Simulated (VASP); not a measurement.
# MgB2 (P6/mmm) in VASP: vibrations by perturbation theory with PBEsol

Aim: the vibrations by perturbation theory of MgB2 with PBEsol.

Program: VASP 6.6.1. These are calculated values, not measurements. Logs are shortened: lines on timing, memory, paths and dates and some standing lists are left out, and cuts for length are marked.

### 1 The cell of the first run

Symmetry: P6/mmm, No. 191, hexagonal system. Conventional cell: a = 3.085 Å, b = 3.085 Å, c = 3.523 Å, α = 90.00°, β = 90.00°, γ = 120.00°. Within 3.3 Å of Mg (site symmetry 6/mmm) lie 12 B at 2.51 Å and 6 Mg at 3.08 to 3.09 Å. B (site symmetry -6m2) has 3 B at 1.78 Å within 2.4 Å.

### 2 Vibrations by perturbation theory, PBEsol

The input, INCAR:

```
PREC = Accurate
ENCUT = 520
EDIFF = 1E-8
ISMEAR = 1
SIGMA = 0.15
LREAL = F
LASPH = T
NELM = 60
ALGO = Normal
ISIF = 2
LWAVE = F
LCHARG = T
GGA = PS
NBANDS = 11
IBRION = 8
NSW = 1
```

The input, KPOINTS:

```
regular mesh
0
Gamma
  15 15 12
```

The input, POSCAR:

```
MgB2
1.0
    3.0850000000      0.0000000000      0.0000000000
   -1.5425000000      2.6716883707      0.0000000000
    0.0000000000      0.0000000000      3.5230000000
Mg B
1 2
Direct
    0.0000000000      0.0000000000      0.0000000000
    0.3333333333      0.6666666667      0.5000000000
    0.6666666667      0.3333333333      0.5000000000
```

Potentials or basis: VASP PAW PBE potentials, release 64 (Mg, B).

The run is started by

```sh
$ cat potpaw_PBE.64/Mg/POTCAR potpaw_PBE.64/B/POTCAR > POTCAR
$ mpirun -np 1 vasp_std > vasp.out
```

OUTCAR:

```text
PREC = Accurate
   ENCUT = 520
   EDIFF = 1E-8
   ISMEAR = 1
   LREAL = F
   LASPH = T
   NELM = 60
   ISIF = 2
   GGA = PS
   IBRION = 8
   NSW = 1

 ion  position               nearest neighbor table
   1  0.000  0.000  0.000-   2 2.51   3 2.51   2 2.51   3 2.51   3 2.51   3 2.51   2 2.51   2 2.51
                             3 2.51   3 2.51   2 2.51   2 2.51
   2  0.333  0.667  0.500-   3 1.78   3 1.78   3 1.78   1 2.51   1 2.51   1 2.51   1 2.51   1 2.51
                             1 2.51
   3  0.667  0.333  0.500-   2 1.78   2 1.78   2 1.78   1 2.51   1 2.51   1 2.51   1 2.51   1 2.51
                             1 2.51

  LATTYP: Found a hexagonal cell.
 ALAT       =     3.0850000000
 C/A-ratio  =     1.1419773096

  Lattice vectors:

 A1 = (   3.0850000000,   0.0000000000,   0.0000000000)
 A2 = (  -1.5425000000,   2.6716883707,   0.0000000000)
 A3 = (   0.0000000000,   0.0000000000,   3.5230000000)

Analysis of symmetry for initial positions (statically):
=====================================================================
 Subroutine PRICEL returns:
 Original cell was already a primitive cell.

 Routine SETGRP: Setting up the symmetry group for a
 hexagonal supercell.

 Subroutine GETGRP returns: Found 24 space group operations
 (whereof 24 operations were pure point group operations)
 out of a pool of 24 trial point group operations.

The static configuration has the point symmetry D_6h.

Analysis of symmetry for dynamics (positions and initial velocities):
=====================================================================
 Subroutine PRICEL returns:
 Original cell was already a primitive cell.

 Routine SETGRP: Setting up the symmetry group for a
 hexagonal supercell.

 Subroutine GETGRP returns: Found 24 space group operations
 (whereof 24 operations were pure point group operations)
 out of a pool of 24 trial point group operations.

The dynamic configuration has the point symmetry D_6h.

[... 517 lines left out ...]
      0.00000      0.00000      0.00000         0.000000      0.000000      0.000000
     -0.00000      1.78113      1.76150        -0.000000      0.000000      0.000000
      1.54250      0.89056      1.76150         0.000000     -0.000000      0.000000
 -----------------------------------------------------------------------------------
    total drift:                                0.000000     -0.000000      0.000000

  FREE ENERGIE OF THE ION-ELECTRON SYSTEM (eV)
  ---------------------------------------------------
  free  energy   TOTEN  =       -16.2168831633 eV

  energy  without entropy=      -16.2158054974  energy(sigma->0) =      -16.21652394

[... ionic steps 2 to 3 ...]

--------------------------------------- Ionic step        4  -------------------------------------------

------------------------ aborting loop because EDIFF is reached ----------------------------------------
[... 11 lines left out ...]
[... ionic steps 8 to 8 ...]

--------------------------------------- Ionic step        9  -------------------------------------------

 Free energy of the ion-electron system (eV)
  ---------------------------------------------------
  ---------------------------------------------------
  free energy    TOTEN  =        -0.04147165 eV

  energy without entropy =       -0.04147165

------------------------ aborting loop because EDIFF is reached ----------------------------------------

 INTERNAL STRAIN TENSOR  FOR ION    2  DIRECTION 3   (eV/Angst):
 -----------------------------------------------------------------------------
     0.00385  0.00000  0.00000
     0.00000  0.00385  0.00000
     0.00000  0.00000 -0.01100

 INTERNAL STRAIN TENSOR FOR ION    3 for displacements in x,y,z  (eV/Angst):
          X           Y           Z          XY          YZ          ZX
  --------------------------------------------------------------------------------
  x     0.00000     0.00000     0.00000     3.09434     0.00000     0.00000
  y     3.09434    -3.09434     0.00000     0.00000     0.00000     0.00000
  z     0.00000     0.00000     0.00000     0.00000     0.00000     0.00000

 SECOND DERIVATIVES (NOT SYMMETRIZED)
 ------------------------------------
               1X          1Y          1Z          2X          2Y          2Z          3X          3Y          3Z
  1X    -4.595950    0.000000    0.000000    2.297975    0.000000    0.000000    2.297975    0.000000    0.000000
  1Y     0.000000   -4.595950    0.000000    0.000000    2.297975    0.000000    0.000000    2.297975    0.000000
  1Z     0.000000   -0.000000   -6.522348    0.000000    0.000000    3.261174    0.000000    0.000000    3.261174
  2X     2.306125   -0.000000    0.000000   -7.235161    0.000000    0.000000    4.929037   -0.000000    0.000000
  2Y    -0.000000    2.306125    0.000000    0.000000   -7.235161    0.000000   -0.000000    4.929037    0.000000
  2Z     0.000000    0.000000    3.260982    0.000000    0.000000  -10.934923   -0.000000   -0.000000    7.673941
  3X     2.306125   -0.000000    0.000000    4.929037   -0.000000    0.000000   -7.235161    0.000000    0.000000
  3Y    -0.000000    2.306125    0.000000   -0.000000    4.929037    0.000000    0.000000   -7.235161    0.000000
  3Z     0.000000    0.000000    3.260982   -0.000000   -0.000000    7.673941    0.000000    0.000000  -10.934923

 Eigenvectors and eigenvalues of the dynamical matrix
 ----------------------------------------------------

   1 f  =   20.510570 THz   128.871709 2PiTHz  684.158958 cm-1    84.824862 meV
             X         Y         Z           dx          dy          dz
      0.000000  0.000000  0.000000    -0.000000    0.000000   -0.000000
     -0.000000  1.781126  1.761500    -0.000000    0.000000   -0.707107
      1.542500  0.890563  1.761500     0.000000   -0.000000    0.707107
[... 43 lines left out ...]
   9 f/i=    0.008761 THz     0.055050 2PiTHz    0.292250 cm-1     0.036234 meV
             X         Y         Z           dx          dy          dz
      0.000000  0.000000  0.000000     0.432918   -0.585383   -0.000000
     -0.000000  1.781126  1.761500     0.288219   -0.389724   -0.000000
      1.542500  0.890563  1.761500     0.288219   -0.389724   -0.000000

--------------------------------------------------------------------------------------------------------

 ELASTIC MODULI CONTR FROM IONIC RELAXATION (kBar)
 Direction    XX          YY          ZZ          XY          YZ          ZX
 --------------------------------------------------------------------------------
 XX         -86.8641     86.8641      0.0000      0.0000      0.0000      0.0000
 YY          86.8641    -86.8641      0.0000     -0.0000      0.0000      0.0000
 ZZ           0.0000      0.0000      0.0000      0.0000      0.0000      0.0000
 XY           0.0000     -0.0000      0.0000    -86.8641      0.0000      0.0000
 YZ           0.0000      0.0000      0.0000      0.0000      0.0000      0.0000
 ZX           0.0000      0.0000      0.0000      0.0000      0.0000      0.0000
 --------------------------------------------------------------------------------
```

OSZICAR:

```text
N       E                     dE             d eps       ncg     rms          rms(c)
DAV:   1     0.288501792999E+01    0.28850E+01   -0.37668E+03  4494   0.610E+02
DAV:   2    -0.172756921615E+02   -0.20161E+02   -0.19169E+02  5322   0.107E+02
[... 60 lines left out ...]
RMM:   4    -0.414779355059E-01   -0.28989E-03   -0.15868E-04  9757   0.627E-02    0.128E-02
RMM:   5    -0.414774812500E-01    0.45426E-06   -0.24649E-06 10147   0.993E-03    0.164E-03
RMM:   6    -0.414770178287E-01    0.46342E-06   -0.43284E-08 10449   0.120E-03    0.720E-04
RMM:   7    -0.414714576833E-01    0.55601E-05   -0.45804E-09 10036   0.480E-04    0.364E-05
RMM:   8    -0.414716416693E-01   -0.18399E-06    0.23033E-09 10936   0.440E-05    0.137E-05
RMM:   9    -0.414716479831E-01   -0.63138E-08   -0.98388E-10 10789   0.116E-05    0.767E-07
 Linear response finished
```

Wall time 5.9 min (1 thread of Intel Xeon Platinum 8488C (Sapphire Rapids), shared host); peak memory 0.72 GiB.

What came out:

```
Highest phonon frequency at Γ : 684 cm⁻¹
```

Phonon frequencies in cm⁻¹ (negative: imaginary):
| q point | frequencies |
| --- | --- |
| (0.000, 0.000, 0.000) | 0 0 0 331 331 394 553 553 684 |

Caveat: the cell stands under pressure or tension, which shifts response properties.
